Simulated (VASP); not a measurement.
# H4BrN (P1) in VASP: a series of runs, part 2 of 2

VASP 6.6.1.

## (4) Single point, PBEsol

The input, INCAR:

```
PREC = Accurate
ENCUT = 520
EDIFF = 1E-6
ISMEAR = -1
SIGMA = 0.36
LREAL = Auto
LASPH = T
NELM = 80
ALGO = Normal
ISIF = 2
LWAVE = F
LCHARG = T
GGA = PS
LELF = T
LVHAR = T
NBANDS = 50
```

The input, KPOINTS:

```
Automatic mesh
0
Gamma
  3 3 3
```

The input, POSCAR:

```
H4BrN
1.0
    0.0000000000      6.0140640000      4.2695110000
    6.0140640000      0.0000000000      4.2695110000
    6.0140640000      6.0140640000      0.0000000000
H Br N
16 4 4
Direct
   -0.0563357842     -0.1943955056      0.2202349380
   -0.3498775776      0.0899414865      0.8592835300
    0.5549726725      0.4682592620      0.4107968970
   -0.1268572408     -0.2844544995      0.7106554844
    0.3907370189      0.4265696938      0.1361945203
    0.0951335540      0.8528907045     -0.0647880172
    0.5325984092      0.2386374537      0.1128386863
    0.4130631810      0.5534175237      0.6082761330
    0.5989492716      0.3860815668      0.6210909541
    0.5485314511      0.4982160570      0.8725541909
    0.1648710555     -0.1226882388      1.0465892814
    0.6649293595      0.4571663559     -0.0045605972
    0.6697053343     -0.0541313259      0.6375138772
    0.3405028357      0.3493653952      0.6090214793
   -0.0291755129      0.9775979435      0.5162671035
    0.9486287769      0.1139519261      0.0177227617
    0.4717669293      0.9653765750      0.0877715126
    0.0387645072      0.5551208347      0.9500842978
    1.0269359462      0.5055580560      0.4742951680
    0.4519048123     -0.1485211227      0.6772151971
    0.0403463697     -0.0449370593      0.0117814427
   -0.1734911592     -0.1098902398      0.6359571389
    0.4640834183      0.4272364542      0.5829124235
    0.5549817770      0.4108196930      0.0030435449
```

Potentials or basis: VASP PAW PBE potentials, release 64 (H, Br, N).

The run is started by

```
cat potpaw_PBE.64/H/POTCAR potpaw_PBE.64/Br/POTCAR potpaw_PBE.64/N/POTCAR > POTCAR
mpirun -np 1 vasp_std > vasp.out
```

OUTCAR:

```text
PREC = Accurate
   ENCUT = 520
   EDIFF = 1E-6
   ISMEAR = -1
   LREAL = Auto
   LASPH = T
   NELM = 80
   ISIF = 2
   GGA = PS

 ion  position               nearest neighbor table
   1  0.944  0.806  0.220-  21 1.30
   2  0.650  0.090  0.859-  17 1.47
   3  0.555  0.468  0.411-  23 1.09
   4  0.873  0.716  0.711-  22 1.09
   5  0.391  0.427  0.136-  24 1.11
   6  0.095  0.853  0.935-  21 1.10
   7  0.533  0.239  0.113-  24 1.05
   8  0.413  0.553  0.608-  23 0.98
   9  0.599  0.386  0.621-  23 1.12
  10  0.549  0.498  0.873-  24 0.93
  11  0.165  0.877  0.047-  21 1.01
  12  0.665  0.457  0.995-  24 0.94
  13  0.670  0.946  0.638-  22 1.08  20 1.74
  14  0.341  0.349  0.609-  23 1.09
  15  0.971  0.978  0.516-  22 1.02
  16  0.949  0.114  0.018-  21 1.15
  17  0.472  0.965  0.088-   2 1.47
  18  0.039  0.555  0.950-
  19  0.027  0.506  0.474-
  20  0.452  0.851  0.677-  13 1.74
  21  0.040  0.955  0.012-  11 1.01   6 1.10  16 1.15   1 1.30
  22  0.827  0.890  0.636-  15 1.02  13 1.08   4 1.09
  23  0.464  0.427  0.583-   8 0.98   3 1.09  14 1.09   9 1.12
  24  0.555  0.411  0.003-  10 0.93  12 0.94   7 1.05   5 1.11

  LATTYP: Found a body centered tetragonal cell.
 ALAT       =     8.5051708738
 C/A-ratio  =     1.0039800642

  Lattice vectors:

 A1 = (   0.0000000000,  -6.0140640000,  -4.2695110000)
 A2 = (   0.0000000000,   6.0140640000,  -4.2695110000)
 A3 = (   6.0140640000,   0.0000000000,   4.2695110000)

Analysis of symmetry for initial positions (statically):
=====================================================================
 Subroutine PRICEL returns:
 Original cell was already a primitive cell.

 Routine SETGRP: Setting up the symmetry group for a
 body centered tetragonal supercell.

 Subroutine GETGRP returns: Found  1 space group operations
 (whereof  1 operations were pure point group operations)
[... 169 lines left out ...]
     AMIX_MAG =   1.60;   BMIX_MAG =  1.00
  volume/ion in A,a.u.               =      12.87        86.84
  Fermi-wavevector in a.u.,A,eV,Ry     =   0.968769  1.830707 12.769241  0.938513
  Thomas-Fermi vector in A             =   2.098766
   LORBIT       =      0    0 simple, 1 ext, 2 COOP (PROOUT), +10 PAW based schemes
   GGA     = PS    functional components
   LHFCALC =     F    Hartree Fock is set to
   AEXX    =    0.0000 exact exchange contribution
   IVDW    =     0    specifies the selected vdW correction
   LEPSILON=     F    determine dielectric tensor
   LRPA    =     F    only Hartree local field effects (RPA)
 non-spin polarized calculation
  energy-cutoff  :      520.00
  volume of cell :      308.85
 maximum number of plane-waves:      8391
   NGX = 27   NGY = 27   NGZ = 31

 number of electron      63.9999998 magnetization

 Free energy of the ion-electron system (eV)
  ---------------------------------------------------
  ext. energy  EPLUGINS =         0.00000000
  ---------------------------------------------------
  free energy    TOTEN  =       -98.64258589 eV

  energy without entropy =      -98.26477231  energy(sigma->0) =      -98.45367910

 E-fermi :   1.1836     XC(G=0):  -7.5440

 val. band max:        0.2194003590   @ k =   0.0000   0.0000   0.0000
 cond. band min:       1.4282065276   @ k =   0.0000   0.0000   0.0000
 fundamental gap:      1.2088061685
 Fermi energy:         1.1836347046

 k-point     1 :       0.0000    0.0000    0.0000
  band No.  band energies     occupation
      1     -20.7812      2.00000
      2     -19.9543      2.00000
      3     -18.4129      2.00000
      4     -16.2294      2.00000
      5     -15.4016      2.00000
      6     -14.0145      2.00000
[... 647 lines left out ...]
     43       6.1068      0.00000
     44       6.3602      0.00000
 [bands above 44 left out]

------------------------ aborting loop because EDIFF is reached ----------------------------------------

  FORCE on cell =-STRESS in cart. coord.  units (eV):
  Direction    XX          YY          ZZ          XY          YZ          ZX
  --------------------------------------------------------------------------------------
  -------------------------------------------------------------------------------------
  Total       -3.7772577      4.5877736      3.6290533      3.1658136      5.7020833      2.1422799
  in kB      -19.5948964     23.7995274     18.8260718     16.4229699     29.5801190     11.1132880
  external PRESSURE =       7.6769009 kB  Pullay stress =       0.0000000 kB

 VOLUME and BASIS-vectors are now :
 -----------------------------------------------------------------------------
  energy-cutoff  :      520.00
  volume of cell :      308.85
      direct lattice vectors                 reciprocal lattice vectors
     0.000000000  6.014064000  4.269511000    -0.083138457  0.083138457  0.117109430
     6.014064000  0.000000000  4.269511000     0.083138457 -0.083138457  0.117109430
     6.014064000  6.014064000  0.000000000     0.083138457  0.083138457 -0.117109430

 POSITION                                       TOTAL-FORCE (eV/Angst)
 -----------------------------------------------------------------------------------
      6.16946      6.99976      7.46852        -0.746943     -1.940714      1.674205
      5.70870      9.07766      3.15971        -0.508876      0.202220     -0.090357
      5.28670      5.80820      4.36870         1.563689      0.805349      0.620207
      8.57726      9.52506      6.78292         1.427559     -1.827984      1.075303
      3.38450      3.16900      3.48950        -0.492682     -0.344027      1.721552
     10.75376      6.19656      4.04760         0.795704     -2.222480     -0.041997
[... 16 lines left out ...]
      6.07510      6.29670      3.80550        -4.530736      0.039597      1.221537
      2.48900      3.35600      4.12350         3.735022      3.113854     -8.200097
 -----------------------------------------------------------------------------------
    total drift:                               -0.012105     -0.000860     -0.000035

  FREE ENERGIE OF THE ION-ELECTRON SYSTEM (eV)
  ---------------------------------------------------
  free  energy   TOTEN  =       -98.6425858939 eV

  energy  without entropy=      -98.2647723098  energy(sigma->0) =      -98.45367910
```

OSZICAR:

```text
N       E                     dE             d eps       ncg     rms          rms(c)
DAV:   1     0.336721071304E+03    0.33672E+03   -0.26367E+04  1400   0.107E+03
DAV:   2    -0.655494388303E+02   -0.40227E+03   -0.38357E+03  1802   0.221E+02
DAV:   3    -0.106816539820E+03   -0.41267E+02   -0.40942E+02  1784   0.745E+01
DAV:   4    -0.107535099118E+03   -0.71856E+00   -0.71692E+00  1752   0.117E+01
DAV:   5    -0.107547177742E+03   -0.12079E-01   -0.12073E-01  1752   0.139E+00    0.180E+01
DAV:   6    -0.991533922760E+02    0.83938E+01   -0.19831E+01  1752   0.189E+01    0.847E+00
DAV:   7    -0.988006431060E+02    0.35275E+00   -0.30056E+00  1776   0.699E+00    0.583E+00
DAV:   8    -0.986726739970E+02    0.12797E+00   -0.84060E-01  1776   0.341E+00    0.145E+00
DAV:   9    -0.986367047030E+02    0.35969E-01   -0.13968E-01  1824   0.177E+00    0.606E-01
DAV:  10    -0.986406922990E+02   -0.39876E-02   -0.63767E-02  1624   0.815E-01    0.376E-01
DAV:  11    -0.986420839394E+02   -0.13916E-02   -0.12206E-02  1752   0.430E-01    0.161E-01
DAV:  12    -0.986423647328E+02   -0.28079E-03   -0.30095E-03  1712   0.234E-01    0.622E-02
DAV:  13    -0.986425447102E+02   -0.17998E-03   -0.50377E-04  1616   0.873E-02    0.304E-02
DAV:  14    -0.986425786271E+02   -0.33917E-04   -0.12918E-04  1704   0.408E-02    0.109E-02
DAV:  15    -0.986425850057E+02   -0.63786E-05   -0.10354E-05  1712   0.143E-02    0.903E-03
DAV:  16    -0.986425858939E+02   -0.88819E-06   -0.39047E-06  1488   0.795E-03
   1 F= -.98642586E+02 E0= -.98453679E+02  d E =-.377814E+00
```

stdout:

```text
POSCAR found type information on POSCAR H BrN
 POSCAR found :  3 types and      24 ions
 scaLAPACK will be used
 -----------------------------------------------------------------------------
|                                                                             |
|                                                                             |
|     You enforced a specific xc type in the INCAR file but a different       |
|     I HOPE YOU KNOW WHAT YOU ARE DOING!                                     |
|                                                                             |
 -----------------------------------------------------------------------------

 LDA part: xc-table for (Slater+PW92), standard interpolation
 POSCAR, INCAR and KPOINTS ok, starting setup
 FFT: planning ... GRIDC
 FFT: planning ... GRID_SOFT
 FFT: planning ... GRID
 WAVECAR not read
 entering main loop
```

Run time: 8.8 min. Hardware: 1 thread of Oxide Virtual Turin-like, shared host; peak memory 0.49 GiB.

Results:

```yaml
Free_energy: -98.6426 eV
Pressure: 0.8 GPa
Largest_force: 9.534 eV/Å
Band_gap_on_the_k_mesh: 1.21 eV
```

Forces on the atoms (eV/Å):
```
H   -0.747 -1.941  1.674
H   -0.509  0.202 -0.090
H    1.564  0.805  0.620
H    1.428 -1.828  1.075
H   -0.493 -0.344  1.722
H    0.796 -2.222 -0.042
H   -1.692 -0.631  0.684
H    2.768 -1.898  0.605
H   -1.124 -1.086 -1.834
H   -2.236 -5.261  1.786
H    1.159  1.285  2.496
H    1.425  3.423  3.969
H   -0.935  2.041  1.480
H    1.192  1.892 -0.228
H    0.144 -0.315  0.098
H   -3.329  1.547 -0.016
Br   0.074  0.114 -0.340
Br  -0.200  0.086 -1.313
Br  -0.392 -0.099 -0.115
Br  -0.589 -2.472 -1.136
N    2.637  1.555 -4.326
N   -0.141  1.994  0.211
N   -4.531  0.040  1.222
N    3.735  3.114 -8.200
```

Caveat: so wide a smearing shifts energies and pressures; the PAW data sets were made with another functional, which shifts forces and pressure a little. A k mesh can miss the band edges.

## (5) Overview

```tsv
cell	gap on the mesh (eV)	pressure (GPa)	largest force (eV/Å)
as given, atomic positions A	2.88	-2.8	11.85
as given, atomic positions B	2.82	-3.0	11.17
as given, atomic positions C	1.21	0.8	9.53
```

Alike in all rows: task single point; level PBEsol; potentials or basis VASP PAW PBE potentials, release 64 (H, Br, N); no spin polarisation; k mesh 3 × 3 × 3; cutoff (eV) 520; smearing fermi-dirac 0.36 eV.

Caveats: so wide a smearing shifts energies and pressures; the PAW data sets were made with another functional, which shifts forces and pressure a little; the stress differs along the axes, from -7 to 0 GPa (at least some runs); the stress differs along the axes, from -5 to 1 GPa (at least some runs).

Absolute energies hang on the potentials; compare differences alone.
